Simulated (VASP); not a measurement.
ScF3, 4 atoms in the cell. The structure is cubic, space group Pm-3m (No. 221). The conventional cell has a = 4.012 Å, b = 4.012 Å, c = 4.012 Å, α = 90.00°, β = 90.00°, γ = 90.00°. Around Sc (site symmetry m-3m) lie 6 F at 2.01 Å. F (site symmetry 4/mmm) is surrounded by 2 Sc at 2.01 Å. 

| Quantity | Value |
| --- | --- |
| Program | VASP 6.6.1 |
| Task | single point |
| Functional | PBE |
| Potentials or basis | VASP PAW PBE potentials, release 64 (Sc_sv, F) |
| Cutoff | 520 eV |
| k mesh | 7 × 7 × 7 |
| Occupations | gaussian, width 0.029 eV |
| Spin | no spin polarisation |
| Further INCAR settings | ALGO = Normal; EDIFF = 1e-06 |

Potentials or basis: VASP PAW PBE potentials, release 64 (Sc_sv, F).

Launch:

```bash
$ cat potpaw_PBE.64/Sc_sv/POTCAR potpaw_PBE.64/F/POTCAR > POTCAR
$ mpirun -np 1 vasp_std > vasp.out
```

Hardware: 1 thread of Intel(R) Xeon(R) 6975P-C (Granite Rapids) (shared host).

**Question.** Estimate the wall time of this run.

**Answer.** It took 14 s on 1 thread of Intel(R) Xeon(R) 6975P-C (Granite Rapids), with other jobs on the host, peak memory 0.17 GiB. Counts: scf iterations 14, k points 20.
